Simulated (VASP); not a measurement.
# Sr2Mg (P6_3/mmc) in VASP: notebook, part 2 of 3

VASP 6.6.1. Earlier steps stand in the parts before.

### Step 4. Single point, r2SCAN

This run uses another cell than the first one, of 45.91 Å³/atom.

The input, POSCAR:

```
Sr2Mg
1.0
    4.2691965158      0.0000000000      0.0000000000
   -2.1345982579      3.6972325816      0.0000000000
    0.0000000000      0.0000000000     17.4500490424
Sr Mg
4 2
Direct
    0.6666666667      0.3333333333      0.4000390000
    0.6666666667      0.3333333333      0.0999610000
    0.3333333333      0.6666666667      0.9000390000
    0.3333333333      0.6666666667      0.5999610000
    0.3333333333      0.6666666667      0.2500000000
    0.6666666667      0.3333333333      0.7500000000
```

The input, INCAR.step1:

```
PREC = Accurate ; ENCUT = 520
ISMEAR = -1 ; SIGMA = 0.15
LREAL = F ; LASPH = T
NELM = 100 ; NBANDS = 31
GGA = PE ; ALGO = Normal
EDIFF = 1E-4 ; LWAVE = T
LCHARG = F
```

The input, INCAR.step2:

```
PREC = Accurate ; ENCUT = 520
EDIFF = 1E-6 ; ISMEAR = -1
SIGMA = 0.15 ; LREAL = F
LASPH = T ; NELM = 100
ALGO = Normal ; ISIF = 2
LWAVE = F ; LCHARG = F
METAGGA = R2SCAN ; LMIXTAU = T
NBANDS = 31 ; ISTART = 1
```

The input, KPOINTS:

```
regular mesh
0
Gamma
  6 6 2
```

Potentials or basis: VASP PAW PBE potentials, release 64 (Sr_sv, Mg).

Run with:

```sh
$ cat potpaw_PBE.64/Sr_sv/POTCAR potpaw_PBE.64/Mg/POTCAR > POTCAR
$ cp INCAR.step1 INCAR
$ mpirun -np 1 vasp_std > vasp.out
$ cp INCAR.step2 INCAR
$ mpirun -np 1 vasp_std > vasp.out
```

OUTCAR:

```text
PREC = Accurate
   ENCUT = 520
   EDIFF = 1E-6
   ISMEAR = -1
   LREAL = F
   LASPH = T
   NELM = 100
   ISIF = 2
   METAGGA = R2SCAN
   ISTART = 1

 ion  position               nearest neighbor table
   1  0.667  0.333  0.400-   5 3.60   5 3.60   5 3.60   4 4.27   4 4.27   4 4.27
   2  0.667  0.333  0.100-   5 3.60   5 3.60   5 3.60   3 4.27   3 4.27   3 4.27
   3  0.333  0.667  0.900-   6 3.60   6 3.60   6 3.60   2 4.27   2 4.27   2 4.27
   4  0.333  0.667  0.600-   6 3.60   6 3.60   6 3.60   1 4.27   1 4.27   1 4.27
[... 674 lines left out ...]
  -------------------------------------------------------------------------------------
  Total        0.0316039      0.0316039      0.9387882     -0.0000000      0.0000000      0.0000000
  in kB        0.1838363      0.1838363      5.4608299     -0.0000000      0.0000000      0.0000000
  external PRESSURE =       1.9428342 kB  Pullay stress =       0.0000000 kB

 VOLUME and BASIS-vectors are now :
 -----------------------------------------------------------------------------
  energy-cutoff  :      520.00
  volume of cell :      275.44
      direct lattice vectors                 reciprocal lattice vectors
     4.269196516  0.000000000  0.000000000     0.234236114  0.135236285  0.000000000
    -2.134598258  3.697232582  0.000000000     0.000000000  0.270472570  0.000000000
     0.000000000  0.000000000 17.450049042     0.000000000  0.000000000  0.057306429

 POSITION                                       TOTAL-FORCE (eV/Angst)
 -----------------------------------------------------------------------------------
      2.13460      1.23241      6.98070         0.000000      0.000000     -0.028980
      2.13460      1.23241      1.74432        -0.000000      0.000000      0.028980
     -0.00000      2.46482     15.70572         0.000000      0.000000     -0.028980
     -0.00000      2.46482     10.46935         0.000000     -0.000000      0.028980
     -0.00000      2.46482      4.36251        -0.000000     -0.000000     -0.000000
      2.13460      1.23241     13.08754         0.000000      0.000000     -0.000000
 -----------------------------------------------------------------------------------
    total drift:                               -0.000000      0.000000     -0.000000

  FREE ENERGIE OF THE ION-ELECTRON SYSTEM (eV)
  ---------------------------------------------------
  free  energy   TOTEN  =       -68.2541112027 eV

  energy  without entropy=      -67.8249043311  energy(sigma->0) =      -68.03950777
```

OUTCAR.step1:

```text
PREC = Accurate
   ENCUT = 520
   ISMEAR = -1
   LREAL = F
   LASPH = T
[... 701 lines left out ...]
     -0.00000      2.46482     15.70572         0.000000      0.000000     -0.010002
     -0.00000      2.46482     10.46935         0.000000      0.000000      0.010002
     -0.00000      2.46482      4.36251        -0.000000      0.000000      0.000000
      2.13460      1.23241     13.08754         0.000000     -0.000000      0.000000
 -----------------------------------------------------------------------------------
    total drift:                               -0.000000      0.000000     -0.000000

  FREE ENERGIE OF THE ION-ELECTRON SYSTEM (eV)
  ---------------------------------------------------
  free  energy   TOTEN  =        -9.3007325544 eV

  energy  without entropy=       -8.8556823127  energy(sigma->0) =       -9.07820743
```

OSZICAR.step1:

```text
N       E                     dE             d eps       ncg     rms          rms(c)
DAV:   1     0.278978278561E+03    0.27898E+03   -0.18974E+04   876   0.116E+03
DAV:   2     0.180272198557E+02   -0.26095E+03   -0.25509E+03  1006   0.276E+02
DAV:   3    -0.750372959986E+01   -0.25531E+02   -0.25207E+02  1347   0.597E+01
DAV:   4    -0.923483546427E+01   -0.17311E+01   -0.17220E+01  1265   0.149E+01
DAV:   5    -0.931303207968E+01   -0.78197E-01   -0.78148E-01  1273   0.287E+00    0.257E+01
DAV:   6    -0.930053070543E+01    0.12501E-01   -0.91865E-02  1138   0.181E+00    0.141E+01
DAV:   7    -0.930076083269E+01   -0.23013E-03   -0.81536E-02  1050   0.196E+00    0.867E-01
DAV:   8    -0.930065687079E+01    0.10396E-03   -0.60990E-03  1399   0.319E-01    0.246E-01
DAV:   9    -0.930073255436E+01   -0.75684E-04   -0.83088E-04  1145   0.127E-01
   1 F= -.93007326E+01 E0= -.90782074E+01  d E =-.445050E+00
```

It took 17 min on 1 thread of Oxide Virtual Turin-like, shared host; peak memory 0.41 GiB.

What came out:

```
Free energy            : -68.2541 eV
Pressure               : 0.2 GPa
Largest force          : 0.029 eV/Å
Band gap on the k mesh : zero (bands 22 and 23 overlap by 0.47 eV)
```

Forces on the atoms (eV/Å):
```
Sr   0.000  0.000 -0.029
Sr   0.000  0.000  0.029
Sr   0.000  0.000 -0.029
Sr   0.000  0.000  0.029
Mg   0.000  0.000  0.000
Mg   0.000  0.000  0.000
```

Stress tensor (GPa, compression positive):
```
0.02 0.00 0.00
0.00 0.02 0.00
0.00 0.00 0.55
```

Caveat: the PAW data sets were made with another functional, which shifts forces and pressure a little.

### Step 5. Single point, r2SCAN

This run uses another cell than the first one, of 47.27 Å³/atom.

POSCAR: that of step 4 with these lines changed.

```diff
@@ -2,5 +2,5 @@
 1.0
-    4.2691965158      0.0000000000      0.0000000000
-   -2.1345982579      3.6972325816      0.0000000000
-    0.0000000000      0.0000000000     17.4500490424
+    4.3110540528      0.0000000000      0.0000000000
+   -2.1555270264      3.7334822715      0.0000000000
+    0.0000000000      0.0000000000     17.6211388648
 Sr Mg
```

The input, INCAR.step1:

```
SYSTEM = Sr2Mg
PREC = Accurate
ENCUT = 520
ISMEAR = -1
SIGMA = 0.15
LREAL = .False.
LASPH = .True.
NELM = 60
NBANDS = 31
GGA = PE
ALGO = Normal
EDIFF = 1E-4
LWAVE = .True.
LCHARG = .False.
```

The input, INCAR.step2:

```
SYSTEM = Sr2Mg
PREC = Accurate
ENCUT = 520
EDIFF = 1E-6
ISMEAR = -1
SIGMA = 0.15
LREAL = .False.
LASPH = .True.
NELM = 60
ALGO = Normal
ISIF = 2
LWAVE = .False.
LCHARG = .False.
METAGGA = R2SCAN
LMIXTAU = .True.
NBANDS = 31
ISTART = 1
```

The input, KPOINTS:

```
regular mesh
0
Gamma
  6 6 2
  0 0 0
```

Potentials or basis: VASP PAW PBE potentials, release 64 (Sr_sv, Mg).

Run with:

```sh
$ cat potpaw_PBE.64/Sr_sv/POTCAR potpaw_PBE.64/Mg/POTCAR > POTCAR
$ cp INCAR.step1 INCAR
$ mpirun -np 1 vasp_std > vasp.out
$ cp INCAR.step2 INCAR
$ mpirun -np 1 vasp_std > vasp.out
```

OUTCAR:

```text
SYSTEM = Sr2Mg
   PREC = Accurate
   ENCUT = 520
   EDIFF = 1E-6
   ISMEAR = -1
   LREAL = .False.
   LASPH = .True.
   NELM = 60
   ISIF = 2
   METAGGA = R2SCAN
   ISTART = 1

 ion  position               nearest neighbor table
   1  0.667  0.333  0.400-   5 3.63   5 3.63   5 3.63   4 4.31   4 4.31   4 4.31
   2  0.667  0.333  0.100-   5 3.63   5 3.63   5 3.63   3 4.31   3 4.31   3 4.31
   3  0.333  0.667  0.900-   6 3.63   6 3.63   6 3.63   2 4.31   2 4.31   2 4.31
   4  0.333  0.667  0.600-   6 3.63   6 3.63   6 3.63   1 4.31   1 4.31   1 4.31
   5  0.333  0.667  0.250-   1 3.63   2 3.63   1 3.63   2 3.63   1 3.63   2 3.63
   6  0.667  0.333  0.750-   3 3.63   4 3.63   3 3.63   4 3.63   3 3.63   4 3.63

  LATTYP: Found a hexagonal cell.
 ALAT       =     4.3110540528
 C/A-ratio  =     4.0874316696

  Lattice vectors:

 A1 = (   4.3110540528,   0.0000000000,   0.0000000000)
 A2 = (  -2.1555270264,   3.7334822715,   0.0000000000)
 A3 = (   0.0000000000,   0.0000000000,  17.6211388648)

Analysis of symmetry for initial positions (statically):
=====================================================================
 Subroutine PRICEL returns:
 Original cell was already a primitive cell.

 Routine SETGRP: Setting up the symmetry group for a
 hexagonal supercell.

 Subroutine GETGRP returns: Found 24 space group operations
 (whereof 12 operations were pure point group operations)
 out of a pool of 24 trial point group operations.

The static configuration has the point symmetry D_3d.
 The point group associated with its full space group is D_6h.

Analysis of symmetry for dynamics (positions and initial velocities):
=====================================================================
 Subroutine PRICEL returns:
 Original cell was already a primitive cell.

 Routine SETGRP: Setting up the symmetry group for a
 hexagonal supercell.

 Subroutine GETGRP returns: Found 24 space group operations
 (whereof 12 operations were pure point group operations)
 out of a pool of 24 trial point group operations.

The dynamic configuration has the point symmetry D_3d.
 The point group associated with its full space group is D_6h.

 Subroutine INISYM returns: Found 24 space group operations
 (whereof 12 operations are pure point group operations),
 and found     1 'primitive' translations

----------------------------------------------------------------------------------------

                                     Primitive cell

  volume of cell :     283.6165

  direct lattice vectors                    reciprocal lattice vectors
     4.311054053  0.000000000  0.000000000     0.231961833  0.133923229  0.000000000
    -2.155527026  3.733482271  0.000000000     0.000000000  0.267846457  0.000000000
     0.000000000  0.000000000 17.621138865     0.000000000  0.000000000  0.056750021

  length of vectors
     4.311054053  4.311054005 17.621138865     0.267846454  0.267846457  0.056750021

  position of ions in fractional coordinates (direct lattice)
     0.666666667  0.333333333  0.400039000
     0.666666667  0.333333333  0.099961000
     0.333333333  0.666666667  0.900039000
     0.333333333  0.666666667  0.599961000
     0.333333333  0.666666667  0.250000000
     0.666666667  0.333333333  0.750000000

[... 40 lines left out ...]
  0.500000  0.000000  0.000000      3.000000
  0.166667  0.166667  0.000000      6.000000
  0.333333  0.166667  0.000000     12.000000
  0.333333  0.333333  0.000000      2.000000
  0.000000  0.000000  0.500000      1.000000
  0.166667  0.000000  0.500000      6.000000
  0.333333  0.000000  0.500000      6.000000
  0.500000  0.000000  0.500000      3.000000
  0.166667  0.166667  0.500000      6.000000
  0.333333  0.166667  0.500000     12.000000
  0.333333  0.333333  0.500000      2.000000
   k-points           NKPTS =     14   k-points in BZ     NKDIM =     14   number of bands    NBANDS=     31
   number of dos      NEDOS =    301   number of ions     NIONS =      6
   total plane-waves  NPLWV = 143360
   dimension x,y,z NGX =    32 NGY =   32 NGZ =  140
   dimension x,y,z NGXF=    64 NGYF=   64 NGZF=  280
   ions per type =               4   2
   NGX,Y,Z   is equivalent  to a cutoff of  12.34, 12.34, 13.21 a.u.
   NGXF,Y,Z  is equivalent  to a cutoff of  24.68, 24.68, 26.42 a.u.
 SYSTEM =  Sr2Mg
   PREC   = accura    normal or accurate (medium, high low for compatibility)
   ISTART =      1    job   : 0-new  1-cont  2-samecut
   ICHARG =      0    charge: 1-file 2-atom 10-const
   ISPIN  =      1    spin polarized calculation?
   LNONCOLLINEAR =      F non collinear calculations
   LSORBIT =      F    spin-orbit coupling
   LASPH  =      T    aspherical Exc in radial PAW
   ENCUT  =  520.0 eV  38.22 Ry    6.18 a.u.   8.02  8.02 32.76*2*pi/ulx,y,z
   NELM   =     60;   NELMIN=  2; NELMDL=  0     # of ELM steps
   EDIFF  = 0.1E-05   stopping-criterion for ELM
   LREAL  =      F    real-space projection
   EDIFFG = 0.1E-04   stopping-criterion for IOM
   NSW    =      0    number of steps for IOM
   IBRION =     -1    ionic relax: 0-MD 1-quasi-New 2-CG
   NFREE  =      0    steps in history (QN), initial steepest desc. (CG)
   ISIF   =      2    stress and relaxation
   ISYM   =      2    0-nonsym 1-usesym 2-fastsym
   POTIM  = 0.5000    time-step for ionic-motion
   TEBEG  =    0.0;   TEEND  =   0.0 temperature during run
   PSTRESS=    0.0 pullay stress
   NELECT =      44.0000    total number of electrons
   NUPDOWN=      -1.0000    fix difference up-down
   EMIN   =  10.00;   EMAX   =-10.00  energy-range for DOS
   EFERMI =   0.00;   METHOD = LEGACY
   ISMEAR =    -1;   SIGMA  =   0.15  broadening in eV -4-tet -1-fermi 0-gaus
   EFERMI_NEDOS =   21; number of points for ismear=-14 and -15
   IALGO  =     38    algorithm
   IMIX   =      4    mixing-type and parameters
     AMIX     =   0.40;   BMIX     =  1.00
     AMIX_MAG =   1.60;   BMIX_MAG =  1.00
  volume/ion in A,a.u.               =      47.27       318.99
  Fermi-wavevector in a.u.,A,eV,Ry     =   0.879661  1.662318 10.528229  0.773803
  Thomas-Fermi vector in A             =   1.999915
   LORBIT       =      0    0 simple, 1 ext, 2 COOP (PROOUT), +10 PAW based schemes
   METAGGA = R2SCAN    functional components
   LHFCALC =     F    Hartree Fock is set to
   AEXX    =    0.0000 exact exchange contribution
   IVDW    =     0    specifies the selected vdW correction
   LEPSILON=     F    determine dielectric tensor
   LRPA    =     F    only Hartree local field effects (RPA)
 non-spin polarized calculation
  energy-cutoff  :      520.00
  volume of cell :      283.62
 maximum number of plane-waves:      7662
   NGX = 17   NGY = 17   NGZ = 65

 number of electron      44.0000000 magnetization

 Free energy of the ion-electron system (eV)
  ---------------------------------------------------
  ext. energy  EPLUGINS =         0.00000000
  ---------------------------------------------------
  free energy    TOTEN  =       -68.25319200 eV

  energy without entropy =      -67.82029368  energy(sigma->0) =      -68.03674284

 E-fermi :   1.3835     XC(G=0):  -7.8150

 val. band max:        1.3495382176   @ k =   0.3333   0.1667   0.0000
 cond. band min:       1.4290497377   @ k =   0.5000   0.0000   0.0000
 fundamental gap:      0.0795115201
 Fermi energy:         1.3834603065

 k-point     1 :       0.0000    0.0000    0.0000
  band No.  band energies     occupation
      1     -36.4735      2.00000
      2     -36.4734      2.00000
      3     -36.4669      2.00000
      4     -36.4668      2.00000
      5     -17.9020      2.00000
      6     -17.8945      2.00000
[... 465 lines left out ...]
     30       2.7045      0.00030
     31       2.9101      0.00008

------------------------ aborting loop because EDIFF is reached ----------------------------------------

  FORCE on cell =-STRESS in cart. coord.  units (eV):
  Direction    XX          YY          ZZ          XY          YZ          ZX
  --------------------------------------------------------------------------------------
  -------------------------------------------------------------------------------------
  Total       -0.6651687     -0.6651686      0.0588286      0.0000000      0.0000000     -0.0000000
  in kB       -3.7576024     -3.7576023      0.3323286      0.0000000      0.0000000     -0.0000000
  external PRESSURE =      -2.3942920 kB  Pullay stress =       0.0000000 kB

 VOLUME and BASIS-vectors are now :
 -----------------------------------------------------------------------------
  energy-cutoff  :      520.00
  volume of cell :      283.62
      direct lattice vectors                 reciprocal lattice vectors
     4.311054053  0.000000000  0.000000000     0.231961833  0.133923229  0.000000000
    -2.155527026  3.733482271  0.000000000     0.000000000  0.267846457  0.000000000
     0.000000000  0.000000000 17.621138865     0.000000000  0.000000000  0.056750021

 POSITION                                       TOTAL-FORCE (eV/Angst)
 -----------------------------------------------------------------------------------
      2.15553      1.24449      7.04914        -0.000000      0.000000     -0.048331
      2.15553      1.24449      1.76143        -0.000000      0.000000      0.048331
     -0.00000      2.48899     15.85971        -0.000000     -0.000000     -0.048331
     -0.00000      2.48899     10.57200         0.000000     -0.000000      0.048331
     -0.00000      2.48899      4.40528         0.000000      0.000000     -0.000000
      2.15553      1.24449     13.21585         0.000000      0.000000     -0.000000
 -----------------------------------------------------------------------------------
    total drift:                               -0.000000      0.000000     -0.000000

  FREE ENERGIE OF THE ION-ELECTRON SYSTEM (eV)
  ---------------------------------------------------
  free  energy   TOTEN  =       -68.2531920046 eV

  energy  without entropy=      -67.8202936761  energy(sigma->0) =      -68.03674284
```

Run time: 13 min. Hardware: 1 thread of Oxide Virtual Turin-like, shared host; peak memory 0.41 GiB.

What came out:

```
Free energy            : -68.2532 eV
Pressure               : -0.2 GPa
Largest force          : 0.048 eV/Å
Band gap on the k mesh : zero (bands 22 and 23 overlap by 0.47 eV)
```

Forces in eV/Å, atoms in the order of the input:
```
Sr   0.000  0.000 -0.048
Sr   0.000  0.000  0.048
Sr   0.000  0.000 -0.048
Sr   0.000  0.000  0.048
Mg   0.000  0.000  0.000
Mg   0.000  0.000  0.000
```

Stress tensor (GPa, compression positive):
```
-0.38  0.00  0.00
 0.00 -0.38  0.00
 0.00  0.00  0.03
```

Caveat: the PAW data sets were made with another functional, which shifts forces and pressure a little.

[end of part 2 of 3]

The gap in the log of VASP goes by the Fermi energy; the results here count the filled bands.